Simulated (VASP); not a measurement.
# EuSbAu (P6_3/mmc) in VASP: single point with LDA

Aim: the single point of EuSbAu with LDA.

Program: VASP 6.6.1. These are calculated values, not measurements. Logs are shortened: lines on timing, memory, paths and dates and some standing lists are left out, and cuts for length are marked.

## (1) Starting point

It takes space group P6_3/mmc (No. 194, hexagonal). The conventional cell has a = 4.669 Å, b = 4.669 Å, c = 8.486 Å, α = 90.00°, β = 90.00°, γ = 120.00°. Around Eu (site symmetry -3m) lie 6 Sb at 3.43 Å and 6 Au at 3.43 Å. Sb (site symmetry -6m2) has 3 Au at 2.70 Å as nearest neighbours. Au (site symmetry -6m2) is surrounded by 3 Sb at 2.70 Å.

## (2) Single point, LDA, collinear spin, typed start

INCAR reads:

```
ALGO = Normal ; EDIFF = 1E-7
ENCUT = 520 ; GGA = CA
ISIF = 2 ; ISMEAR = 1
ISPIN = 2 ; LASPH = True
LCHARG = False ; LMAXMIX = 6
LORBIT = 11 ; LREAL = False
LWAVE = False ; MAGMOM = 4.9 -4.9 0 0 0 0
NBANDS = 46 ; NELM = 150
PREC = Accurate ; SIGMA = 0.05
```

KPOINTS reads:

```
k-points
0
Gamma
  6 6 3
```

POSCAR reads:

```
EuSbAu
1.0
    4.6690000000      0.0000000000      0.0000000000
   -2.3345000000      4.0434730000      0.0000000000
    0.0000000000      0.0000000000      8.4860000000
Eu Sb Au
2 2 2
Direct
    0.0000000000      0.0000000000      0.0000000000
    0.0000000000      0.0000000000      0.5000000000
    0.3333330000      0.6666670000      0.2500000000
    0.6666670000      0.3333330000      0.7500000000
    0.3333330000      0.6666670000      0.7500000000
    0.6666670000      0.3333330000      0.2500000000
```

Potentials or basis: VASP PAW PBE potentials, release 64 (Eu, Sb, Au).

The run is started by

```bash
cat potpaw_PBE.64/Eu/POTCAR potpaw_PBE.64/Sb/POTCAR potpaw_PBE.64/Au/POTCAR > POTCAR
mpirun -np 1 vasp_std > vasp.out
```

OUTCAR:

```text
EDIFF = 1E-7
   ENCUT = 520
   GGA = CA
   ISIF = 2
   ISMEAR = 1
   ISPIN = 2
   LASPH = True
   LORBIT = 11
   LREAL = False
   NELM = 150
   PREC = Accurate

 ion  position               nearest neighbor table
   1  0.000  0.000  0.000-   3 3.43   4 3.43   5 3.43   6 3.43   4 3.43   6 3.43   3 3.43   5 3.43
                             4 3.43   6 3.43   3 3.43   5 3.43
   2  0.000  0.000  0.500-   3 3.43   4 3.43   5 3.43   6 3.43   4 3.43   6 3.43   3 3.43   5 3.43
                             4 3.43   6 3.43   3 3.43   5 3.43
   3  0.333  0.667  0.250-   6 2.70   6 2.70   6 2.70   1 3.43   2 3.43   2 3.43   1 3.43   2 3.43
                             1 3.43
   4  0.667  0.333  0.750-   5 2.70   5 2.70   5 2.70   1 3.43   2 3.43   1 3.43   2 3.43   1 3.43
                             2 3.43
   5  0.333  0.667  0.750-   4 2.70   4 2.70   4 2.70   1 3.43   2 3.43   2 3.43   1 3.43   2 3.43
                             1 3.43
   6  0.667  0.333  0.250-   3 2.70   3 2.70   3 2.70   1 3.43   2 3.43   1 3.43   2 3.43   1 3.43
                             2 3.43

  LATTYP: Found a hexagonal cell.
 ALAT       =     4.6690000000
 C/A-ratio  =     1.8175198115

  Lattice vectors:

 A1 = (   4.6690000000,   0.0000000000,   0.0000000000)
 A2 = (  -2.3345000000,   4.0434730000,   0.0000000000)
 A3 = (   0.0000000000,   0.0000000000,   8.4860000000)

Analysis of symmetry for initial positions (statically):
=====================================================================
 Subroutine PRICEL returns:
 Original cell was already a primitive cell.

 Routine SETGRP: Setting up the symmetry group for a
 hexagonal supercell.

 Subroutine GETGRP returns: Found 24 space group operations
 (whereof 12 operations were pure point group operations)
 out of a pool of 24 trial point group operations.

The static configuration has the point symmetry D_3d.
 The point group associated with its full space group is D_6h.

Analysis of symmetry for dynamics (positions and initial velocities):
=====================================================================
 Subroutine PRICEL returns:
 Original cell was already a primitive cell.

 Routine SETGRP: Setting up the symmetry group for a
 hexagonal supercell.

 Subroutine GETGRP returns: Found 24 space group operations
 (whereof 12 operations were pure point group operations)
 out of a pool of 24 trial point group operations.

The dynamic configuration has the point symmetry D_3d.
 The point group associated with its full space group is D_6h.

[... 152 lines left out ...]

 Free energy of the ion-electron system (eV)
  ---------------------------------------------------
  ext. energy  EPLUGINS =         0.00000000
  ---------------------------------------------------
  free energy    TOTEN  =       -46.62547396 eV

  energy without entropy =      -46.63032427  energy(sigma->0) =      -46.62709073

 E-fermi :   5.8549     XC(G=0): -10.5806

 val. band max:        5.8349403314   @ k =   0.1667  -0.0000   0.3333
 cond. band min:       5.8985065053   @ k =   0.5000  -0.0000   0.3333
 fundamental gap:      0.0635661738
 Fermi energy:         5.8549476497

 spin component 1

 k-point     1 :       0.0000    0.0000    0.0000
  band No.  band energies     occupation
      1     -35.2697      1.00000
      2     -32.4707      1.00000
      3     -14.2786      1.00000
      4     -14.1867      1.00000
      5     -14.1867      1.00000
      6     -12.2275      1.00000
[... 661 lines left out ...]
     44       9.9040      0.00000
     45      10.0783      0.00000
 Fermi energy:         5.8549476497

 spin component 2

 k-point     1 :       0.0000    0.0000    0.0000
  band No.  band energies     occupation
      1     -35.2697      1.00000
      2     -32.4707      1.00000
      3     -14.2786      1.00000
      4     -14.1867      1.00000
      5     -14.1867      1.00000
      6     -12.2275      1.00000
[... 661 lines left out ...]
     44       9.8994      0.00000
     45      10.0746      0.00000
 [bands above 45 left out]

------------------------ aborting loop because EDIFF is reached ----------------------------------------

  FORCE on cell =-STRESS in cart. coord.  units (eV):
  Direction    XX          YY          ZZ          XY          YZ          ZX
  --------------------------------------------------------------------------------------
  -------------------------------------------------------------------------------------
  Total       -3.6625342     -3.6625349     -4.4511613      0.0000000      0.0000000      0.0000000
  in kB      -36.6277989    -36.6278060    -44.5145989      0.0000000      0.0000000      0.0000000
  external PRESSURE =     -39.2567346 kB  Pullay stress =       0.0000000 kB

 VOLUME and BASIS-vectors are now :
 -----------------------------------------------------------------------------
  energy-cutoff  :      520.00
  volume of cell :      160.21
      direct lattice vectors                 reciprocal lattice vectors
     4.669000000  0.000000000  0.000000000     0.214178625  0.123656075  0.000000000
    -2.334500000  4.043473000  0.000000000     0.000000000  0.247312150  0.000000000
     0.000000000  0.000000000  8.486000000     0.000000000  0.000000000  0.117841150

 POSITION                                       TOTAL-FORCE (eV/Angst)
 -----------------------------------------------------------------------------------
      0.00000      0.00000      0.00000         0.000000      0.000000      0.000000
      0.00000      0.00000      4.24300         0.000000      0.000000      0.000000
     -0.00000      2.69565      2.12150         0.000000     -0.000000      0.000000
      2.33450      1.34782      6.36450         0.000000      0.000000      0.000000
     -0.00000      2.69565      6.36450        -0.000000      0.000000      0.000000
      2.33450      1.34782      2.12150         0.000000     -0.000000     -0.000000
 -----------------------------------------------------------------------------------
    total drift:                                0.000000     -0.000000      0.000000

  FREE ENERGIE OF THE ION-ELECTRON SYSTEM (eV)
  ---------------------------------------------------
  free  energy   TOTEN  =       -46.6254739608 eV

  energy  without entropy=      -46.6303242725  energy(sigma->0) =      -46.62709073

 total charge

# of ion       s       p       d       f       tot
--------------------------------------------------
    1        2.021   5.688   0.291   6.672  14.672
    2        2.021   5.688   0.291   6.672  14.672
    3        1.122   1.334   0.041   0.000   2.497
    4        1.122   1.334   0.041   0.000   2.497
    5        0.663   0.381   8.700   0.000   9.744
    6        0.663   0.381   8.700   0.000   9.744
--------------------------------------------------
tot          7.613  14.805  18.064  13.344  53.825

 magnetization (x)

# of ion       s       p       d       f       tot
--------------------------------------------------
    1       -0.009  -0.088   0.057   6.648   6.608
    2        0.009   0.088  -0.057  -6.648  -6.608
    3        0.000   0.000   0.000   0.000   0.000
    4        0.000   0.000   0.000   0.000   0.000
    5        0.000   0.000   0.000   0.000   0.000
    6        0.000   0.000   0.000   0.000   0.000
--------------------------------------------------
tot          0.000   0.000   0.000   0.000   0.000
```

OSZICAR:

```text
N       E                     dE             d eps       ncg     rms          rms(c)
DAV:   1     0.583480599480E+03    0.58348E+03   -0.23141E+04  3656   0.544E+03
DAV:   2     0.104619655123E+03   -0.47886E+03   -0.43994E+03  4174   0.802E+02
DAV:   3    -0.259311764624E+02   -0.13055E+03   -0.11796E+03  3872   0.232E+02
[... 16 lines left out ...]
DAV:  20    -0.466254720795E+02    0.12687E-04   -0.23464E-05  4722   0.885E-02    0.507E-02
DAV:  21    -0.466254745378E+02   -0.24583E-05   -0.14998E-05  4866   0.378E-02    0.345E-02
DAV:  22    -0.466254736811E+02    0.85667E-06   -0.63701E-06  4056   0.301E-02    0.181E-02
DAV:  23    -0.466254739071E+02   -0.22601E-06   -0.27299E-06  4158   0.969E-03    0.166E-02
DAV:  24    -0.466254739608E+02   -0.53666E-07   -0.75536E-07  3400   0.561E-03
   1 F= -.46625474E+02 E0= -.46627091E+02  d E =0.485031E-02  mag=    -0.0000
```

stdout:

```text
POSCAR found type information on POSCAR EuSbAu
 POSCAR found :  3 types and       6 ions
 scaLAPACK will be used
 -----------------------------------------------------------------------------
|                                                                             |
|                                                                             |
|     You enforced a specific xc type in the INCAR file but a different       |
|     I HOPE YOU KNOW WHAT YOU ARE DOING!                                     |
|                                                                             |
 -----------------------------------------------------------------------------

 LDA part: xc-table for (Slater(with rela. corr.)+CA(PZ))
 , standard interpolation
 POSCAR, INCAR and KPOINTS ok, starting setup
 FFT: planning ... GRIDC
 FFT: planning ... GRID_SOFT
 FFT: planning ... GRID
 WAVECAR not read
 entering main loop
```

Run time: 5 min. Hardware: 1 thread of AMD EPYC 9R14 (Zen 4), shared host; peak memory 0.32 GiB.

What came out:

```yaml
Free_energy: -46.6255 eV
Pressure: -3.9 GPa
Band_gap_on_the_k_mesh: none (metal or under the smearing width)
Net_moment: 0.00 μB per cell
Site_moments: Eu +6.61, -6.61; Sb +0.00; Au +0.00 μB
Valence_electrons_inside_the_program's_atomic_spheres: Eu 14.67; Sb 2.50; Au 9.74
```

Levels at points of the mesh, in eV from the Fermi level:
Spin up:
```tsv
k point	band 31	band 32	band 33	band 34	band 35	band 36
(0.00, 0.00, 0.00)	-0.11	-0.07	0.20	0.75	0.75	1.03
(0.50, 0.00, 0.00)	-0.13	-0.10	-0.05	-0.04	0.19	2.11
```
Spin down:
```
           k point  band 30  band 31  band 32  band 33  band 34  band 35  band 36  band 37
(0.00, 0.00, 0.00)    -0.13    -0.11    -0.07     0.20     0.75     0.75     1.03     1.46
(0.50, 0.00, 0.00)    -0.13    -0.13    -0.10    -0.05    -0.04     0.19     2.11     2.89
```

Caveat: the PAW data sets were made with another functional, which shifts forces and pressure a little; without U or exact exchange the f levels are misplaced, which can shift volumes. Spin-orbit coupling is left out, which matters for the levels of Au, Eu, Sb.
